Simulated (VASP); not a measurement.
# LaAg (P4/mmm) in VASP: single point with PBEsol

Aim: the single point of LaAg with PBEsol.

Program: VASP 6.6.1. These are calculated values, not measurements. Logs are shortened: lines on timing, memory, paths and dates and some standing lists are left out, and cuts for length are marked.

### 1 The cell of the first run

The structure is tetragonal, space group P4/mmm (No. 123). The conventional cell has a = 3.808 Å, b = 3.808 Å, c = 3.818 Å, α = 90.00°, β = 90.00°, γ = 90.00°. Within 4.3 Å of La (site symmetry 4/mmm) lie 8 Ag at 3.30 Å and 6 La at 3.81 to 3.82 Å. Ag (site symmetry 4/mmm) has 8 La at 3.30 Å and 6 Ag at 3.81 to 3.82 Å within 4.3 Å.

### 2 Single point, PBEsol

File INCAR:

```
PREC     = Accurate       # precision mode
ENCUT    = 500            # plane-wave cutoff, eV
EDIFF    = 1E-6           # SCF threshold, eV
ISMEAR   = -1             # smearing method
SIGMA    = 0.15           # smearing width, eV
LREAL    = False          # projectors in reciprocal space
LASPH    = True           # aspherical terms in the spheres
NELM     = 200            # most SCF steps
ALGO     = Normal         # electronic algorithm
ISIF     = 2              # what is computed and relaxed
LWAVE    = False          # write WAVECAR
LCHARG   = False          # write CHGCAR
GGA      = PS             # functional
NBANDS   = 18             # bands
GGA_COMPAT= False        
LMAXMIX  = 6              # l up to which the mixer works
```

File KPOINTS:

```
Automatic mesh
0
Gamma
  8 8 8
```

File POSCAR:

```
LaAg
1.0
    3.8079889700      0.0000000000      0.0000000000
    0.0000000000      3.8079889700      0.0000000000
    0.0000000000      0.0000000000      3.8182807400
La Ag
1 1
Direct
    0.5000000000      0.5000000000      0.5000000000
    0.0000000000      0.0000000000      0.0000000000
```

Potentials or basis: VASP PAW PBE potentials, release 64 (La, Ag).

Run with:

```sh
$ cat potpaw_PBE.64/La/POTCAR potpaw_PBE.64/Ag/POTCAR > POTCAR
$ mpirun -np 1 vasp_std > vasp.out
```

OUTCAR:

```text
PREC = Accurate
   ENCUT = 500
   EDIFF = 1E-6
   ISMEAR = -1
   LREAL = False
   LASPH = True
   NELM = 200
   ISIF = 2
   GGA = PS

 ion  position               nearest neighbor table
   1  0.500  0.500  0.500-   2 3.30   2 3.30   2 3.30   2 3.30   2 3.30   2 3.30   2 3.30   2 3.30

   2  0.000  0.000  0.000-   1 3.30   1 3.30   1 3.30   1 3.30   1 3.30   1 3.30   1 3.30   1 3.30

  LATTYP: Found a simple tetragonal cell.
 ALAT       =     3.8079889700
 C/A-ratio  =     1.0027026785

  Lattice vectors:

 A1 = (   3.8079889700,   0.0000000000,   0.0000000000)
 A2 = (   0.0000000000,   3.8079889700,   0.0000000000)
 A3 = (   0.0000000000,   0.0000000000,   3.8182807400)

Analysis of symmetry for initial positions (statically):
=====================================================================
 Subroutine PRICEL returns:
 Original cell was already a primitive cell.

 Routine SETGRP: Setting up the symmetry group for a
 simple tetragonal supercell.

 Subroutine GETGRP returns: Found 16 space group operations
 (whereof 16 operations were pure point group operations)
 out of a pool of 16 trial point group operations.

The static configuration has the point symmetry D_4h.

Analysis of symmetry for dynamics (positions and initial velocities):
=====================================================================
 Subroutine PRICEL returns:
 Original cell was already a primitive cell.

 Routine SETGRP: Setting up the symmetry group for a
 simple tetragonal supercell.

 Subroutine GETGRP returns: Found 16 space group operations
 (whereof 16 operations were pure point group operations)
 out of a pool of 16 trial point group operations.

The dynamic configuration has the point symmetry D_4h.

 Subroutine INISYM returns: Found 16 space group operations
 (whereof 16 operations are pure point group operations),
 and found     1 'primitive' translations

----------------------------------------------------------------------------------------

                                     Primitive cell

  volume of cell :      55.3680

  direct lattice vectors                    reciprocal lattice vectors
     3.807988970  0.000000000  0.000000000     0.262605803  0.000000000  0.000000000
     0.000000000  3.807988970  0.000000000     0.000000000  0.262605803  0.000000000
     0.000000000  0.000000000  3.818280740     0.000000000  0.000000000  0.261897977

  length of vectors
     3.807988970  3.807988970  3.818280740     0.262605803  0.262605803  0.261897977

  position of ions in fractional coordinates (direct lattice)
     0.500000000  0.500000000  0.500000000
     0.000000000  0.000000000  0.000000000

  ion indices of the primitive-cell ions
   primitive index   ion index
                 1           1
                 2           2

----------------------------------------------------------------------------------------

 KPOINTS: Automatic mesh

Automatic generation of k-mesh.
 Grid dimensions read from file:
 generate k-points for:    8    8    8

 Generating k-lattice:

  Cartesian coordinates                     Fractional coordinates (reciprocal lattice)
     0.032825725  0.000000000  0.000000000     0.125000000  0.000000000  0.000000000
     0.000000000  0.032825725  0.000000000     0.000000000  0.125000000  0.000000000
     0.000000000  0.000000000  0.032737247     0.000000000  0.000000000  0.125000000

  Length of vectors
     0.032825725  0.032825725  0.032737247

  Shift w.r.t. Gamma in fractional coordinates (k-lattice)
     0.000000000  0.000000000  0.000000000

 Subroutine IBZKPT returns following result:
 ===========================================

 Found     75 irreducible k-points:

 Following reciprocal coordinates:
            Coordinates               Weight
  0.000000  0.000000  0.000000      1.000000
  0.125000  0.000000  0.000000      4.000000
  0.250000  0.000000  0.000000      4.000000
  0.375000  0.000000  0.000000      4.000000
  0.500000  0.000000  0.000000      2.000000
  0.125000  0.125000  0.000000      4.000000
[... 16 lines left out ...]
  0.375000  0.125000  0.125000     16.000000
  0.500000  0.125000  0.125000      8.000000
 [... further k-points ...]
   k-points           NKPTS =     75   k-points in BZ     NKDIM =     75   number of bands    NBANDS=     18
   number of dos      NEDOS =    301   number of ions     NIONS =      2
   total plane-waves  NPLWV =  21952
   dimension x,y,z NGX =    28 NGY =   28 NGZ =   28
   dimension x,y,z NGXF=    56 NGYF=   56 NGZF=   56
   ions per type =               1   1
   NGX,Y,Z   is equivalent  to a cutoff of  12.22, 12.22, 12.19 a.u.
   NGXF,Y,Z  is equivalent  to a cutoff of  24.45, 24.45, 24.38 a.u.
 SYSTEM =  unknown system
   PREC   = accura    normal or accurate (medium, high low for compatibility)
   ISTART =      0    job   : 0-new  1-cont  2-samecut
   ICHARG =      2    charge: 1-file 2-atom 10-const
   ISPIN  =      1    spin polarized calculation?
   LNONCOLLINEAR =      F non collinear calculations
   LSORBIT =      F    spin-orbit coupling
   LASPH  =      T    aspherical Exc in radial PAW
   ENCUT  =  500.0 eV  36.75 Ry    6.06 a.u.   6.94  6.94  6.96*2*pi/ulx,y,z
   NELM   =    200;   NELMIN=  2; NELMDL= -5     # of ELM steps
   EDIFF  = 0.1E-05   stopping-criterion for ELM
   LREAL  =      F    real-space projection
   EDIFFG = 0.1E-04   stopping-criterion for IOM
   NSW    =      0    number of steps for IOM
   IBRION =     -1    ionic relax: 0-MD 1-quasi-New 2-CG
   NFREE  =      0    steps in history (QN), initial steepest desc. (CG)
   ISIF   =      2    stress and relaxation
   ISYM   =      2    0-nonsym 1-usesym 2-fastsym
   POTIM  = 0.5000    time-step for ionic-motion
   TEBEG  =    0.0;   TEEND  =   0.0 temperature during run
   PSTRESS=    0.0 pullay stress
   NELECT =      22.0000    total number of electrons
   NUPDOWN=      -1.0000    fix difference up-down
   EMIN   =  10.00;   EMAX   =-10.00  energy-range for DOS
   EFERMI =   0.00;   METHOD = LEGACY
   ISMEAR =    -1;   SIGMA  =   0.15  broadening in eV -4-tet -1-fermi 0-gaus
   EFERMI_NEDOS =   21; number of points for ismear=-14 and -15
   IALGO  =     38    algorithm
   IMIX   =      4    mixing-type and parameters
     AMIX     =   0.40;   BMIX     =  1.00
     AMIX_MAG =   1.60;   BMIX_MAG =  1.00
  volume/ion in A,a.u.               =      27.68       186.82
  Fermi-wavevector in a.u.,A,eV,Ry     =   1.203546  2.274372 19.708348  1.448523
  Thomas-Fermi vector in A             =   2.339296
   LORBIT       =      0    0 simple, 1 ext, 2 COOP (PROOUT), +10 PAW based schemes
   GGA     = PS    functional components
   LHFCALC =     F    Hartree Fock is set to
   AEXX    =    0.0000 exact exchange contribution
   IVDW    =     0    specifies the selected vdW correction
   LEPSILON=     F    determine dielectric tensor
   LRPA    =     F    only Hartree local field effects (RPA)
 non-spin polarized calculation
  energy-cutoff  :      500.00
  volume of cell :       55.37
 maximum number of plane-waves:      1422
 NGX is ok and might be reduce to    28
   NGX = 13   NGY = 13   NGZ = 13

 number of electron      22.0000003 magnetization

 Free energy of the ion-electron system (eV)
  ---------------------------------------------------
  ext. energy  EPLUGINS =         0.00000000
  ---------------------------------------------------
  free energy    TOTEN  =        -9.16607664 eV

  energy without entropy =       -9.00906817  energy(sigma->0) =       -9.08757240

 E-fermi :   7.8278     XC(G=0): -10.4585

 val. band max:        7.7939918969   @ k =   0.3750   0.0000   0.0000
 cond. band min:       7.8603937892   @ k =   0.3750   0.0000   0.5000
 fundamental gap:      0.0664018924
 Fermi energy:         7.8277593068

 k-point     1 :       0.0000    0.0000    0.0000
  band No.  band energies     occupation
      1     -25.2317      2.00000
      2      -8.6021      2.00000
      3      -8.5945      2.00000
      4      -8.5945      2.00000
      5       2.6363      2.00000
      6       2.6447      2.00000
[... 10 lines left out ...]
     17       9.4941      0.00003
     18       9.4941      0.00003

 k-point     2 :       0.1250    0.0000    0.0000
  band No.  band energies     occupation
      1     -25.2234      2.00000
      2      -8.7087      2.00000
      3      -8.5942      2.00000
      4      -8.5866      2.00000
      5       2.6765      2.00000
      6       2.7385      2.00000
[... 10 lines left out ...]
     17       9.5101      0.00003
     18       9.5138      0.00003

 k-point     3 :       0.2500    0.0000    0.0000
  band No.  band energies     occupation
      1     -25.2034      2.00000
      2      -8.9711      2.00000
      3      -8.5751      2.00000
      4      -8.5676      2.00000
      5       2.7561      2.00000
      6       2.9602      2.00000
[... 10 lines left out ...]
     17       9.5592      0.00002
     18       9.5630      0.00002

 k-point     4 :       0.3750    0.0000    0.0000
  band No.  band energies     occupation
      1     -25.1831      2.00000
      2      -9.2171      2.00000
      3      -8.5559      2.00000
      4      -8.5484      2.00000
      5       2.8396      2.00000
      6       3.1733      2.00000
[... 375 lines left out ...]
      4      -8.6605      2.00000
      5       2.8680      2.00000
      6       3.0170      2.00000
[... 10 lines left out ...]
     17       9.6245      0.00001
     18       9.6312      0.00001

 k-point    23 :       0.3750    0.1250    0.1250
  band No.  band energies     occupation
      1     -25.1678      2.00000
      2      -9.1832      2.00000
      3      -8.6454      2.00000
      4      -8.6393      2.00000
      5       2.9194      2.00000
      6       3.0457      2.00000
[... 10 lines left out ...]
     17       9.6307      0.00001
     18       9.6559      0.00001

 k-point    24 :       0.5000    0.1250    0.1250
  band No.  band energies     occupation
      1     -25.1595      2.00000
      2      -9.2782      2.00000
      3      -8.6347      2.00000
      4      -8.6298      2.00000
      5       2.9411      2.00000
      6       3.0383      2.00000
[... 10 lines left out ...]
     17       9.6383      0.00001
     18       9.6642      0.00001

 [... further k-points ...]

------------------------ aborting loop because EDIFF is reached ----------------------------------------

  FORCE on cell =-STRESS in cart. coord.  units (eV):
  Direction    XX          YY          ZZ          XY          YZ          ZX
  --------------------------------------------------------------------------------------
  -------------------------------------------------------------------------------------
  Total       -0.8562959     -0.8562959     -0.8741808      0.0000000      0.0000000      0.0000000
  in kB      -24.7785110    -24.7785110    -25.2960437      0.0000000      0.0000000      0.0000000
  external PRESSURE =     -24.9510219 kB  Pullay stress =       0.0000000 kB

 VOLUME and BASIS-vectors are now :
 -----------------------------------------------------------------------------
  energy-cutoff  :      500.00
  volume of cell :       55.37
      direct lattice vectors                 reciprocal lattice vectors
     3.807988970  0.000000000  0.000000000     0.262605803  0.000000000  0.000000000
     0.000000000  3.807988970  0.000000000     0.000000000  0.262605803  0.000000000
     0.000000000  0.000000000  3.818280740     0.000000000  0.000000000  0.261897977

 POSITION                                       TOTAL-FORCE (eV/Angst)
 -----------------------------------------------------------------------------------
      1.90399      1.90399      1.90914         0.000000      0.000000      0.000000
      0.00000      0.00000      0.00000         0.000000      0.000000      0.000000
 -----------------------------------------------------------------------------------
    total drift:                               -0.000000      0.000000      0.000000

  FREE ENERGIE OF THE ION-ELECTRON SYSTEM (eV)
  ---------------------------------------------------
  free  energy   TOTEN  =        -9.1660766422 eV

  energy  without entropy=       -9.0090681667  energy(sigma->0) =       -9.08757240
```

It took 97 s on 1 thread of Intel Xeon (Emerald Rapids), shared host; peak memory 0.23 GiB.

Results:

- Free energy: -9.1661 eV
- Pressure: -2.5 GPa
- Band gap on the k mesh: zero (bands 11 and 12 overlap by 2.47 eV)

Levels at points of the mesh, in eV from the Fermi level:
| k point | band 9 | band 10 | band 11 | band 12 | band 13 | band 14 |
| --- | --- | --- | --- | --- | --- | --- |
| (0.00, 0.00, 0.00) | -4.58 | -4.58 | 0.18 | 0.19 | 1.63 | 1.64 |
| (0.50, 0.00, 0.00) | -4.53 | -2.22 | -1.80 | -0.08 | 1.36 | 1.39 |
| (0.50, 0.50, 0.00) | -4.21 | -2.57 | 0.86 | 0.89 | 0.89 | 1.62 |
| (0.00, 0.00, 0.50) | -4.53 | -2.23 | -1.82 | -0.09 | 1.39 | 1.39 |
| (0.50, 0.00, 0.50) | -4.22 | -2.58 | 0.84 | 0.88 | 0.89 | 1.63 |
| (0.50, 0.50, 0.50) | -4.20 | -1.63 | -1.62 | -1.62 | 0.12 | 1.69 |

Caveat: the PAW data sets were made with another functional, which shifts forces and pressure a little; spin-orbit coupling is left out, which moves the levels of the heavy elements.

The gap in the log of VASP goes by the Fermi energy; the results here count the filled bands.